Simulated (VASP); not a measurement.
# What goes wrong when BiTeBr is relaxed with a bad input, part 2 of 2

Aim: see how common mistakes in a VASP relaxation show up, on BiTeBr. The starting structure is a computed structure from the Materials Project. The first relaxation on each setting starts from this cell expanded by 3 % in volume.

VASP 6.6.1.

Results so far: reference 34.25 Å³ an atom; a leftover external pressure of 100 kbar 27.46 Å³ an atom.

### Step 5. Relaxation with low precision and a small cutoff

Level of this step: PBEsol; plane waves and PAW (Bi_d, Te, Br) (VASP).

A slip made on purpose: low precision and a small cutoff. Against step 2 the input has PREC = Low and ENCUT = 190 (also changed: NELM).

Input file INCAR:

```
SYSTEM = BiTeBr
PREC = Low
ENCUT = 190
EDIFF = 1E-06
NELM = 60
ISMEAR = 0
SIGMA = 0.03
LREAL = .FALSE.
ALGO = Normal
GGA = PS
NBANDS = 20
LORBIT = 11
LWAVE = .FALSE.
LCHARG = .FALSE.
KPAR = 16
IBRION = 2
NSW = 50
ISIF = 3
EDIFFG = -0.006
```

Input file POSCAR:

```
BiTeBr
1.0
    4.3522974817      0.0000000000      0.0000000000
   -2.1761487409      3.7692001840      0.0000000000
    0.0000000000      0.0000000000      6.8751812991
Bi Te Br
1 1 1
Direct
    0.0000000000      0.0000000000      0.0061479500
    0.3333333333      0.6666666667      0.2609319900
    0.6666666667      0.3333333333      0.7329200600
```

Input file KPOINTS:

```
Automatic mesh
0
Gamma
6 6 4
0 0 0
```

Potentials, in the order of the species: Bi_d, Te and Br (PBE family, release 64).

Started as:

```console
$ mpirun -np 16 vasp_std
```

What it wrote:

```text
[... set-up lines as in an earlier step ...]
 entering main loop
       N       E                     dE             d eps       ncg     rms          rms(c)
DAV:   1     0.118644351387E+03    0.11864E+03   -0.81223E+03  1152   0.569E+02
DAV:   2    -0.395229539591E+01   -0.12260E+03   -0.11945E+03  1208   0.197E+02
DAV:   3    -0.109718989289E+02   -0.70196E+01   -0.69775E+01  1132   0.508E+01
DAV:   4    -0.110569387777E+02   -0.85040E-01   -0.85021E-01  1112   0.607E+00
[...]
DAV:  10    -0.107369437215E+02   -0.11652E-04   -0.17645E-04  1204   0.697E-02    0.636E-02
DAV:  11    -0.107369814502E+02   -0.37729E-04   -0.88639E-05  1064   0.700E-02    0.146E-02
DAV:  12    -0.107369815389E+02   -0.88684E-07   -0.53013E-06  1128   0.113E-02
   1 F= -.10736982E+02 E0= -.10736982E+02  d E =-.107370E+02
[... from here on, the cycles between the ionic steps are left out ...]
   2 F= -.56377869E+01 E0= -.56377869E+01  d E =0.509919E+01
   3 F= -.11505660E+02 E0= -.11505660E+02  d E =-.768678E+00
   5 F= -.11508646E+02 E0= -.11508646E+02  d E =-.771664E+00
   7 F= -.11607509E+02 E0= -.11607509E+02  d E =-.988634E-01
   9 F= -.11657479E+02 E0= -.11657479E+02  d E =-.499701E-01
  11 F= -.11679131E+02 E0= -.11679131E+02  d E =-.216513E-01
  13 F= -.11681043E+02 E0= -.11681043E+02  d E =-.191228E-02
  15 F= -.11681272E+02 E0= -.11681272E+02  d E =-.229102E-03
  17 F= -.11681272E+02 E0= -.11681272E+02  d E =-.229375E-03
  19 F= -.11681345E+02 E0= -.11681345E+02  d E =-.727133E-04
  21 F= -.11681388E+02 E0= -.11681388E+02  d E =-.185067E-04
  23 F= -.11681397E+02 E0= -.11681397E+02  d E =-.270918E-04
  25 F= -.11681405E+02 E0= -.11681405E+02  d E =-.944277E-05
  27 F= -.11681410E+02 E0= -.11681410E+02  d E =-.146359E-04
  29 F= -.11681429E+02 E0= -.11681429E+02  d E =-.363149E-05
  30 F= -.11681429E+02 E0= -.11681429E+02  d E =-.312421E-05
[...]
reached required accuracy - stopping structural energy minimisation
```

The job ended after 14 s (16 MPI ranks of AMD EPYC 7R43, shared host; peak memory 1.6 GiB; 3.6 min of CPU time).

OUTCAR, selected parts (step 5):

```text
  Total        0.0078736      0.0078736      0.0066861     -0.0000000     -0.0000000      0.0000000
  in kB        0.1369599      0.1369599      0.1163023     -0.0000000     -0.0000000      0.0000000
  external PRESSURE =       0.1300740 kB  Pullay stress =       0.0000000 kB

 POSITION                                       TOTAL-FORCE (eV/Angst)
 -----------------------------------------------------------------------------------
      0.00000     -0.00000      0.04571         0.000000     -0.000000      0.004541
     -0.00000      2.37040      1.83505        -0.000000      0.000000     -0.000975
      2.05282      1.18520      4.42879        -0.000000      0.000000     -0.003566
 -----------------------------------------------------------------------------------
    total drift:                               -0.000000     -0.000018      0.011320

  FREE ENERGIE OF THE ION-ELECTRON SYSTEM (eV)
  ---------------------------------------------------
  free  energy   TOTEN  =       -11.6814286991 eV

  energy  without entropy=      -11.6814286991  energy(sigma->0) =      -11.68142870

[... 2 parts as in an earlier step ...]

[... 2 further parts left out ...]
[key lines of the parts left out:]
E-fermi :   5.4841
```

With low precision and a small cutoff the cell ends at 30.702 Å³ an atom, -10.37 % from the reference.

### Step 6. Relaxation with a functional's name that the tag doesn't take

A slip made on purpose: a functional's name that the tag doesn't take. Against step 2 the input has GGA = PBESOL (also changed: NELM).

Changes to INCAR since step 5:

```diff
@@ -1,4 +1,4 @@
 SYSTEM = BiTeBr
-PREC = Low
-ENCUT = 190
+PREC = Accurate
+ENCUT = 450
 EDIFF = 1E-06
@@ -9,3 +9,3 @@
 ALGO = Normal
-GGA = PS
+GGA = PBESOL
 NBANDS = 20
```

POSCAR is that of step 5.

KPOINTS is that of step 5.

Started as:

```console
$ mpirun -np 16 vasp_std
```

What it wrote:

```text
[banner, memory and clock lines left out]
running   16 mpi-ranks, on    1 nodes
[...]
|                                                                             |
|           W    W    AA    RRRRR   N    N  II  N    N   GGGG   !!!           |
|           W    W   A  A   R    R  NN   N  II  NN   N  G    G  !!!           |
|           W    W  A    A  R    R  N N  N  II  N N  N  G       !!!           |
|           W WW W  AAAAAA  RRRRR   N  N N  II  N  N N  G  GGG   !            |
|           WW  WW  A    A  R   R   N   NN  II  N   NN  G    G                |
|           W    W  A    A  R    R  N    N  II  N    N   GGGG   !!!           |
|                                                                             |
|     For optimal performance we recommend to set                             |
|       NCORE = 2 up to number-of-cores-per-socket                            |
|     NCORE specifies how many cores store one orbital (NPAR=cpu/NCORE).      |
|     This setting can greatly improve the performance of VASP for DFT.       |
[...]
|     calculations (for HF NCORE is supported but not extensively tested      |
|     yet).                                                                   |
|                                                                             |

|                                                                             |
|     EEEEEEE  RRRRRR   RRRRRR   OOOOOOO  RRRRRR      ###     ###     ###     |
|     E        R     R  R     R  O     O  R     R     ###     ###     ###     |
|     E        R     R  R     R  O     O  R     R     ###     ###     ###     |
|     EEEEE    RRRRRR   RRRRRR   O     O  RRRRRR       #       #       #      |
|     E        R   R    R   R    O     O  R   R                               |
|     E        R    R   R    R   O     O  R    R      ###     ###     ###     |
|     EEEEEEE  R     R  R     R  OOOOOOO  R     R     ###     ###     ###     |
|                                                                             |
|     Error: One of the selected functionals does not exist.                  |
|                                                                             |
|       ---->  I REFUSE TO CONTINUE WITH THIS SICK JOB ... BYE!!! <----       |
|                                                                             |

1
1
1
1
1
1
1
1
1
1
1
1
1
1
1
1
```

The job ended after 7.8 s (16 MPI ranks).

VASP stopped with this message: “Error: One of the selected functionals does not exist”.

### Step 7. The runs compared

| run | ended | volume (Å³/atom) | change (%) | bulk modulus (GPa) | pressure left (GPa) | core minutes |
| --- | --- | --- | --- | --- | --- | --- |
| reference | converged | 34.253 | - | 17.5 | 0.0 | 45.6 |
| a leftover external pressure of 100 kbar | converged | 27.464 | -19.82 | - | 9.99 | 18.9 |
| too few electronic steps | not converged | - | - | - | - | 20.8 |
| low precision and a small cutoff | converged | 30.702 | -10.37 | - | 0.01 | 3.79 |
| a functional's name that the tag doesn't take | stopped by VASP | - | - | - | - | 2.08 |

Core minutes are wall time times ranks, summed over the relaxations behind a row (those for a bulk modulus apart), on shared hosts.

### Step 8. Outcome

```
volume of the reference                                                : 34.25 Å³/atom
volume against the reference, a leftover external pressure of 100 kbar : -19.82 %
volume against the reference, low precision and a small cutoff         : -10.37 %
run with too few electronic steps                                      : not converged
run with a functional's name that the tag doesn't take                 : stopped by VASP
```

In words: VASP stopped by itself in the run with a functional's name that the tag doesn't take. The run with too few electronic steps didn't converge. Finished, but with signs in the output that stand out against the reference: a leftover external pressure of 100 kbar, with the volume changed by -19.8 % (signs: the Pulay stress that OUTCAR prints, which here is the typed pressure and an energy that rises by up to 0.2 eV an atom on the way); low precision and a small cutoff, with the volume changed by -10.4 % (signs: -15.5 GPa at the first ionic step (of the first relaxations, not shown; reference: -2.1 GPa) and an energy that rises by up to 1.7 eV an atom on the way). The reference was restarted once and the runs with a slip weren't, so their cells may not have settled fully. Further runs on this material are not shown.

[Lines on the potential files, build, host, timing and source positions are cut from VASP's logs without a mark.]

[Logs are printed without paths, hosts, clocks, repeated set-up lines and the standing remarks that a program may print on its own settings, such as how far it seeks lower states.]

[Hosts, paths, dates, database ids (printed as entryN), source tags and the programs' standing remarks are cut or masked in the printed files.]
